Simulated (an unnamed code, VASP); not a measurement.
# H2CClF in two plane-wave programs

Wanted: the spread between two codes on one cell, functional and k mesh. The cell is taken from a series of runs on this material, whose earlier steps may have relaxed, scaled, displaced or heated it; both programs get it as it stands.

Main program and level: unnamed code; plane waves, with VASP 6.6.1 beside it; PBE and LDA.

### Step 1. Set-up

The structure is monoclinic, space group P2_1 (No. 4). The conventional cell has a = 5.021 Å, b = 4.148 Å, c = 6.768 Å, α = 90.00°, β = 108.21°, γ = 90.00°. Nearest to Cl lie 1 C at 1.79 Å. Nearest to F lie 1 C at 1.37 Å. C has 2 H at 1.08 to 1.10 Å and 1 F at 1.37 Å and 1 Cl at 1.79 Å nearest. H has 1 C at 1.08 Å nearest. H has 1 C at 1.10 Å nearest. Farther neighbours and most contacts between anions are not listed.

### Step 2. The unnamed code: single point, PBE

The unnamed code runs on its default PAW (the set named soft_2) files.

With cell and atoms fixed, the geometry can't cause a difference; cores, projectors, grids and the points listed under the comparison can.

Contents of input.yaml:

```yaml
crystal:
  lattice:
    - [5.0206, 0.0, 0.0]
    - [0.0, 4.1477, 0.0]
    - [-2.1143188253, 0.0, 6.4288463713]
  atoms:
    - { symbol: Cl, position: [0.8301, 0.5061, 0.6339] }
    - { symbol: Cl, position: [0.1699, 0.0061, 0.3661] }
    - { symbol: F, position: [0.7372, 0.4575, 0.986] }
    - { symbol: F, position: [0.2628, 0.9575, 0.014] }
    - { symbol: C, position: [0.6494, 0.6398, 0.8084] }
    - { symbol: C, position: [0.3506, 0.1398, 0.1916] }
    - { symbol: H, position: [0.428, 0.606, 0.735] }
    - { symbol: H, position: [0.572, 0.106, 0.265] }
    - { symbol: H, position: [0.708, 0.8911, 0.85] }
    - { symbol: H, position: [0.292, 0.3911, 0.15] }
kpoints:
  mp_grid: { grid: [5, 6, 4] }
scf:
  occupations: { method: fixed }
hamiltonian:
  xc: pbe
  pseudopotentials: { kind: paw }
output:
  optics:
    e_range: [0, 14]
    de: 0.05
    sigma: 0.1
    nscf_kmesh: { grid: [6, 6, 4] }
    bands: { spectra_wanted_up_to: 14 }
```

Run with:

```console
dft run input.yaml --threads 4 --pin off --max-ram 8192MiB --backend cpu --events-out ev --progress --plain --runs-dir out
```

Numbers of over 12 decimals in the logs are rounded to 6 here.

What it wrote:

```text
Engine: dft, aarch64-unknown-linux-gnu
Pseudopotentials: kind: paw
Pseudopotential: Cl, paw, valence charge 7, recommended cutoff 420 eV (normal), Cl.paw
Pseudopotential: F, paw, valence charge 7, recommended cutoff 420 eV (normal), F.paw
Pseudopotential: C, paw, valence charge 4, recommended cutoff 420 eV (normal), C.paw
Pseudopotential: H, paw, valence charge 1, recommended cutoff 420 eV (normal), H.paw
Functional definition: PBE
  parameter kappa = 0.804
  parameter beta = 0.066725
  exchange = pbe_x(kappa = kappa, mu = beta*pi^2/3)
  correlation = pbe_c(beta = beta)
Crystal: 10 atoms, lattice volume = 133.874 Å³
Basis set: ecut = 420 eV, 2603 PW (Γ)
Bands: 30, of which v1, the nominal top of the filled ones, is band 20 counted from 1 (19 counted from 0)
Symmetry: 2 space group operations
Space group: P21 (ITA 4), of the structure as read, at distance tolerance 5.1e-5 Å
k-points: 44 of 120 (time reversal used)
Non-local potential: Cl, projectors of the file, l = 0: 2, l = 1: 2, l = 2: 2
Non-local potential: F, projectors of the file, l = 0: 2, l = 1: 2, l = 2: 1
Non-local potential: C, projectors of the file, l = 0: 2, l = 1: 2, l = 2: 1
Non-local potential: H, projectors of the file, l = 0: 2, l = 1: 1
PAW form: soft (Blöchl's): semilocal exchange-correlation on the pseudo side does not see the compensation charge
PAW one-centre angular grid: Cl, 110 points (default); XC on 64 Gauss nodes
PAW one-centre angular grid: F, 110 points (default); XC on 64 Gauss nodes
PAW one-centre angular grid: C, 110 points (default); XC on 64 Gauss nodes
PAW one-centre angular grid: H, 110 points (default); XC on 64 Gauss nodes
Initial density: superposition of atomic densities (neutral atoms: chi_scale 0, normalization atom), corrected by the library's trained network
Initial wavefunctions: pseudopotential atomic-orbital guess
Functional: x = pbe(κ = 0.804, μ = 0.219515), c = pbe(β = 0.066725)
SCF iter   1: F=—  HF=-4341.585213 eV  |F-HF|=—  |Δ(HF+E_count)|=         —  Δρ=1.54e-3  dr2=8.42e-4  ethr=1.77e-3  ⟨swp⟩=5.0  Hψ=5206  notcnv=0  defer=352
preconditioner: auto → Resta (q_TF=auto, 2.231 Å⁻¹)  ε∞=2.9  [insulator: Δε(μ)=6.060 eV  Ē_g=14.066 eV  n_scr=26 (ndim 8)  ℏωp=19.3 eV  f_vac=0.110  ε∞_Penn≈2.9]
SCF iter   2: F=—  HF=-4341.586611 eV  |F-HF|=—  |Δ(HF+E_count)|=   1.40e-3  Δρ=8.26e-4  dr2=2.56e-4  ethr=2.10e-6  ⟨swp⟩=2.0  Hψ=2634  notcnv=0  defer=352
SCF iter   3: F=—  HF=-4341.587327 eV  |F-HF|=—  |Δ(HF+E_count)|=   7.16e-4  Δρ=2.70e-4  dr2=8.00e-5  ethr=6.39e-7  ⟨swp⟩=2.0  Hψ=1926  notcnv=0  defer=352
SCF iter   4: F=—  HF=-4341.587351 eV  |F-HF|=—  |Δ(HF+E_count)|=   2.47e-5  Δρ=6.62e-5  dr2=6.55e-6  ethr=2.00e-7  ⟨swp⟩=3.0  Hψ=2225  notcnv=0  defer=293
SCF iter   5: F=—  HF=-4341.587350 eV  |F-HF|=—  |Δ(HF+E_count)|=   1.08e-6  Δρ=3.68e-5  dr2=1.16e-6  ethr=1.64e-8  ⟨swp⟩=3.0  Hψ=1848  notcnv=0  defer=197
SCF iter   6: F=—  HF=-4341.587352 eV  |F-HF|=—  |Δ(HF+E_count)|=   1.35e-6  Δρ=1.24e-5  dr2=1.46e-7  ethr=2.89e-9  ⟨swp⟩=2.7  Hψ=2198  notcnv=0  defer=189
SCF iter   7: F=—  HF=-4341.587352 eV  |F-HF|=—  |Δ(HF+E_count)|=   1.28e-7  Δρ=2.39e-6  dr2=8.34e-9  ethr=3.65e-10  ⟨swp⟩=2.0  Hψ=1750  notcnv=0  defer=189
SCF iter   8: F=—  HF=-4341.587352 eV  |F-HF|=—  |Δ(HF+E_count)|=   2.87e-9  Δρ=1.02e-6  dr2=1.22e-9  ethr=2.09e-11  ⟨swp⟩=3.0  Hψ=1926  notcnv=0  defer=189
SCF iter   9: F=—  HF=-4341.587352 eV  |F-HF|=—  |Δ(HF+E_count)|=  2.52e-10  Δρ=1.71e-7  dr2=3.02e-11  ethr=3.04e-12  ⟨swp⟩=3.0  Hψ=1923  notcnv=0  defer=189
SCF iter  10: F=-4341.587352 eV  HF=-4341.587352 eV  |F-HF|=9.09e-13  |Δ(HF+E_count)|=  1.00e-11  Δρ=1.89e-8  dr2=4.89e-13  ethr=1.00e-12  ⟨swp⟩=9.9  Hψ=5756  notcnv=0
SCF 1 converged in 10 iterations: F = -4341.587352 eV  dr2 = 4.89e-13
  greatest PAW one-centre occupation: 0.932 electrons in one spin orbital (limit 2), on the F atom at site 3 (counted from 0), in its partial waves of l = 0
NSCF: frozen V_eff on 56 k-points
NSCF: frozen V_eff on 1 k-points
[...]
output.optics: what the bands over the 53 summed would add to eps1, eps2 and the energy-loss function is held between a lower and an upper bound (8 Lanczos steps). eps1, eps2 and their loss function (loss_summed_bands) are given on every row as the summed bands alone make them. Along an axis, on a row where the two bounds hold the loss function to about 1 % of the greater of itself and 0.5 % of |1/eps|, its cell (loss_completed) is given, with the completed eps1 and eps2 that it is formed of (a cell that is left empty reads nan in the table and null in the record). The two bounds hold it so along every axis on all 281 rows up to 14.000 eV. [rest of the remark cut]
SCF converged after 10 iterations
Free energy (F): -4341.587352 eV
Harris-Foulkes:  -4341.587352 eV  (|F-HF|=9.09e-13)
Internal energy: -4341.587352 eV  (E = F + TS)
E sigma→0 (E₀):  -4341.587352 eV
Fermi energy:    -0.679474 eV
--- Per-component energies (eV) ---
  E_band       = -303.731166
  E_kinetic    = 967.582348
  E_local      = -2772.063413  (includes V_loc(G=0)·N_el)
  E_nonlocal   = 264.783902
  E_hartree    = 993.559828
  E_xc         = -502.890053
  E_vxc        = -609.870924  (∫ρ·V_xc dr)
  E_paw        = -1919.778675  (= ΣΔE_a)
  E_vpaw       = -141.281356  (= ΣTr[D̂ρ^β])
  E_aug_tail   = -0.001370  (compensation charges beyond the density's cutoff)
  E_ewald      = -1372.779918
  E_smearing   = -0.000000  (= −TS)
  E_closure    = 0.000000  (closes the sum)
  Σ components = -4341.587352   (vs F -4341.587352, Δ=0.00e0)
--- Band table (eV; the first three rows and the last of 44) ---
  k-point 0: bands = [... 16 lower, -1.4206, -1.3267, -1.3142, -0.8769, 5.6767, 6.0162, 6.4682, 7.7162, ... 6 higher]
  k-point 1: bands = [... 16 lower, -1.4738, -1.3041, -1.2539, -0.8863, 5.7037, 5.9324, 6.5826, 7.4522, ... 6 higher]
  k-point 2: bands = [... 16 lower, -1.4930, -1.3029, -1.1991, -0.8995, 5.7765, 5.8138, 6.7560, 7.1648, ... 6 higher]
  k-point 43: bands = [... 16 lower, -1.4261, -1.4261, -0.6909, -0.6909, 5.9177, 5.9177, 7.1069, 7.1069, ... 6 higher]
```

Wall time 64 s (4 threads of Arm Neoverse V1, shared host); peak memory 1.5 GiB.

### Step 3. VASP: single point, PBE

The same cell, functional and mesh now go to VASP, with its own data sets.

Lines of VASP's logs that name or quote its potential files are left out.

Contents of INCAR:

```
SYSTEM = H2CClF
PREC = Accurate
ENCUT = 520
EDIFF = 1E-06
NELM = 120
ISMEAR = 0
SIGMA = 0.01
LREAL = .FALSE.
ALGO = Normal
GGA = PE
NBANDS = 30
LORBIT = 11
LWAVE = .FALSE.
LCHARG = .FALSE.
ISIF = 2
LASPH = .TRUE.
GGA_COMPAT = .FALSE.
EFERMI = MIDGAP
KPAR = 2
```

Contents of POSCAR:

```
H2CClF
1.0
    5.0206000000      0.0000000000      0.0000000000
    0.0000000000      4.1477000000      0.0000000000
   -2.1143188253      0.0000000000      6.4288463713
Cl F C H
2 2 2 4
Direct
    0.8301000000      0.5061000000      0.6339000000
    0.1699000000      0.0061000000      0.3661000000
    0.7372000000      0.4575000000      0.9860000000
    0.2628000000      0.9575000000      0.0140000000
    0.6494000000      0.6398000000      0.8084000000
    0.3506000000      0.1398000000      0.1916000000
    0.4280000000      0.6060000000      0.7350000000
    0.5720000000      0.1060000000      0.2650000000
    0.7080000000      0.8911000000      0.8500000000
    0.2920000000      0.3911000000      0.1500000000
```

Contents of KPOINTS:

```
Automatic mesh
0
Gamma
5 6 4
0 0 0
```

PAW data sets: Cl, F, C and H (PBE family, release 64).

Run with:

```console
mpirun -np 2 vasp_std
```

What it wrote:

```text
[banner, memory and clock lines left out]
running    2 mpi-ranks, on    1 nodes
 distrk:  each k-point on    1 cores,    2 groups
 distr:  one band on    1 cores,    1 groups

 POSCAR found type information on POSCAR ClF C H
 POSCAR found :  4 types and      10 ions
 LDA part: xc-table for (Slater+PW92), standard interpolation
 POSCAR, INCAR and KPOINTS ok, starting setup
 FFT: planning ... GRIDC
 FFT: planning ... GRID_SOFT
 FFT: planning ... GRID
 WAVECAR not read
 entering main loop
       N       E                     dE             d eps       ncg     rms          rms(c)
DAV:   1     0.238949860893E+03    0.23895E+03   -0.19513E+04  2640   0.118E+03
DAV:   2    -0.288026284692E+02   -0.26775E+03   -0.26062E+03  3310   0.260E+02
DAV:   3    -0.473630320902E+02   -0.18560E+02   -0.18467E+02  3480   0.742E+01
DAV:   4    -0.475699632110E+02   -0.20693E+00   -0.20672E+00  3424   0.891E+00
DAV:   5    -0.475729923271E+02   -0.30291E-02   -0.30288E-02  3422   0.103E+00    0.162E+01
DAV:   6    -0.456915137864E+02    0.18815E+01   -0.22823E+00  3406   0.110E+01    0.809E+00
DAV:   7    -0.452844587476E+02    0.40706E+00   -0.90379E-01  3476   0.616E+00    0.328E+00
DAV:   8    -0.452732809693E+02    0.11178E-01   -0.15182E-01  3202   0.264E+00    0.124E+00
DAV:   9    -0.452733545792E+02   -0.73610E-04   -0.10307E-02  3200   0.811E-01    0.229E-01
DAV:  10    -0.452738602184E+02   -0.50564E-03   -0.23328E-03  3444   0.306E-01    0.707E-02
DAV:  11    -0.452738775043E+02   -0.17286E-04   -0.31986E-04  3274   0.138E-01    0.381E-02
DAV:  12    -0.452738759344E+02    0.15699E-05   -0.62109E-05  3310   0.638E-02    0.158E-02
DAV:  13    -0.452738968406E+02   -0.20906E-04   -0.23822E-05  2892   0.315E-02    0.466E-03
DAV:  14    -0.452738974218E+02   -0.58120E-06   -0.59417E-07  2810   0.485E-03
   1 F= -.45273897E+02 E0= -.45273897E+02  d E =0.000000E+00
```

Parts of OUTCAR (step 3):

```text
ion  position               nearest neighbor table
   1  0.830  0.506  0.634-   5 1.79
   2  0.170  0.006  0.366-   6 1.79
   3  0.737  0.458  0.986-   5 1.37
   4  0.263  0.958  0.014-   6 1.37
   5  0.649  0.640  0.808-   7 1.08   9 1.10   3 1.37   1 1.79
   6  0.351  0.140  0.192-   8 1.08  10 1.10   4 1.37   2 1.79
   7  0.428  0.606  0.735-   5 1.08
   8  0.572  0.106  0.265-   6 1.08
   9  0.708  0.891  0.850-   5 1.10
  10  0.292  0.391  0.150-   6 1.10

  LATTYP: Found a simple monoclinic cell.
 ALAT       =     5.0206000000
 B/A-ratio  =     0.8261363184
 C/A-ratio  =     1.3479663785
 COS(beta)  =    -0.3124178180

 Subroutine GETGRP returns: Found  2 space group operations
 (whereof  1 operations were pure point group operations)

The static configuration has the point symmetry C_1 .
 The point group associated with its full space group is C_2 .

 Found     44 irreducible k-points:

   k-points           NKPTS =     44   k-points in BZ     NKDIM =     44   number of bands    NBANDS=     30

   dimension x,y,z NGX =    40 NGY =   32 NGZ =   50
   dimension x,y,z NGXF=    80 NGYF=   64 NGZF=  100

   ENCUT  =  520.0 eV  38.22 Ry    6.18 a.u.   9.33  7.71 12.58*2*pi/ulx,y,z

   NELECT =      40.0000    total number of electrons

 k-points in reciprocal lattice and weights: Automatic mesh
   0.00000000  0.00000000  0.00000000       0.008
   0.20000000  0.00000000 -0.00000000       0.017
   0.40000000  0.00000000 -0.00000000       0.017
   0.00000000  0.16666667  0.00000000       0.017
   0.20000000  0.16666667 -0.00000000       0.033
   0.40000000  0.16666667 -0.00000000       0.033
   0.00000000  0.33333333  0.00000000       0.017
   0.20000000  0.33333333 -0.00000000       0.033
   0.40000000  0.33333333 -0.00000000       0.033
[...]
0.20000000  0.50000000  0.50000000       0.017
   0.40000000  0.50000000  0.50000000       0.017

 average (electrostatic) potential at core
       1 -95.7438       2 -95.7438       3 -80.7975       4 -80.7975       5 -56.4056
       6 -56.4056       7 -37.7302       8 -37.7302       9 -37.4954      10 -37.4954

 E-fermi :   1.1594

 k-point     1 :       0.0000    0.0000    0.0000
  band No.  band energies     occupation
    ...
     16      -3.7933      2.00000
     17      -2.6337      2.00000
     18      -2.5394      2.00000
     19      -2.5289      2.00000
     20      -2.0915      2.00000
     21       4.5087      0.00000
     22       4.8507      0.00000
     23       5.2658      0.00000
     24       6.5125      0.00000
     25       6.6063      0.00000
    ...

 k-point     2 :       0.2000    0.0000   -0.0000
  band No.  band energies     occupation
    ...
     16      -3.7427      2.00000
     17      -2.5731      2.00000
     18      -2.5047      2.00000
     19      -2.3348      2.00000
     20      -2.0611      2.00000
     21       4.4028      0.00000
     22       4.7110      0.00000
     23       5.6028      0.00000
     24       6.1529      0.00000
     25       6.7269      0.00000
    ...

 k-point     3 :       0.4000    0.0000   -0.0000
  band No.  band energies     occupation
    ...
     16      -3.6677      2.00000
     17      -2.5340      2.00000
     18      -2.4113      2.00000
     19      -2.0928      2.00000
     20      -1.9243      2.00000
     21       4.2100      0.00000
     22       4.8825      0.00000
     23       5.3696      0.00000
     24       6.2276      0.00000
     25       6.8740      0.00000
    ...

  Total        1.5760727      1.4119064      2.6008907      0.0000000      0.0000000      0.5882847
  in kB       18.8621338     16.8974236     31.1269584      0.0000000      0.0000000      7.0404781
  external PRESSURE =      22.2955053 kB  Pullay stress =       0.0000000 kB

  energy-cutoff  :      520.00
  volume of cell :      133.87
      direct lattice vectors                 reciprocal lattice vectors
     5.020600000  0.000000000  0.000000000     0.199179381  0.000000000  0.065506110
     0.000000000  4.147700000  0.000000000     0.000000000  0.241097476  0.000000000
    -2.114318825  0.000000000  6.428846371     0.000000000  0.000000000  0.155548903

 POSITION                                       TOTAL-FORCE (eV/Angst)
 -----------------------------------------------------------------------------------
      2.82733      2.09915      4.07525        -0.092471      0.079619     -0.025233
      0.07895      0.02530      2.35360         0.092471      0.079619      0.025233
      1.61647      1.89757      6.33884        -0.063082     -0.441886      0.625400
      1.28981      3.97142      0.09000         0.063082     -0.441886     -0.625400
      1.55116      2.65370      5.19708         0.689292      0.535468     -0.199347
      1.35512      0.57985      1.23177        -0.689292      0.535468      0.199347
      0.59479      2.51351      4.72520        -0.517160     -0.121397     -0.313434
      2.31149      0.43966      1.70364         0.517160     -0.121397      0.313434
      1.75741      3.69602      5.46452         0.017615     -0.051804     -0.131970
      1.14887      1.62217      0.96433        -0.017615     -0.051804      0.131970
 -----------------------------------------------------------------------------------
    total drift:                               -0.000001     -0.001589      0.000001

  FREE ENERGIE OF THE ION-ELECTRON SYSTEM (eV)
  ---------------------------------------------------
  free  energy   TOTEN  =       -45.2738974218 eV

  energy  without entropy=      -45.2738974218  energy(sigma->0) =      -45.27389742

 total charge
# of ion       s       p       d       tot
------------------------------------------
    1        1.605   3.519   0.000   5.124
    2        1.605   3.519   0.000   5.124
    3        1.747   4.373   0.000   6.120
    4        1.747   4.373   0.000   6.120
    5        0.840   1.630   0.000   2.470
    6        0.840   1.630   0.000   2.470
    7        0.663   0.052   0.000   0.715
    8        0.663   0.052   0.000   0.715
    9        0.646   0.048   0.000   0.694
   10        0.646   0.048   0.000   0.694
--------------------------------------------------
tot         11.003  19.244   0.000  30.247

[... 3 further parts left out ...]
```

The run ends at a pressure of 2.23 GPa, with forces up to 0.90 eV/Å.

### Step 4. Comparison

Known differences besides the potentials themselves: fixed occupations in the unnamed code, narrow Gaussian smearing in VASP; the cutoff is 420 eV in the unnamed code and 520 eV in VASP. Total energies have different zeros and are not compared.

Compared:

| quantity | unnamed code | VASP | difference |
| --- | --- | --- | --- |
| gap on the k mesh (eV) | 6.060 | 6.101 | -0.042 |

A gap on the mesh is an upper bound, since the band edges may lie between its points.

[end of part 1 of 2]

[Lines on the potential files, build, host, timing and source positions are cut from VASP's logs without a mark.]

[Logs are printed without paths, hosts, clocks, repeated set-up lines and the standing remarks that a program may print on its own settings, such as how far it seeks lower states.]

[Hosts, paths, dates, database ids (printed as entryN), source tags and the programs' standing remarks are cut or masked in the printed files.]

[VASP runs that did not converge can be left out without a line of their own.]
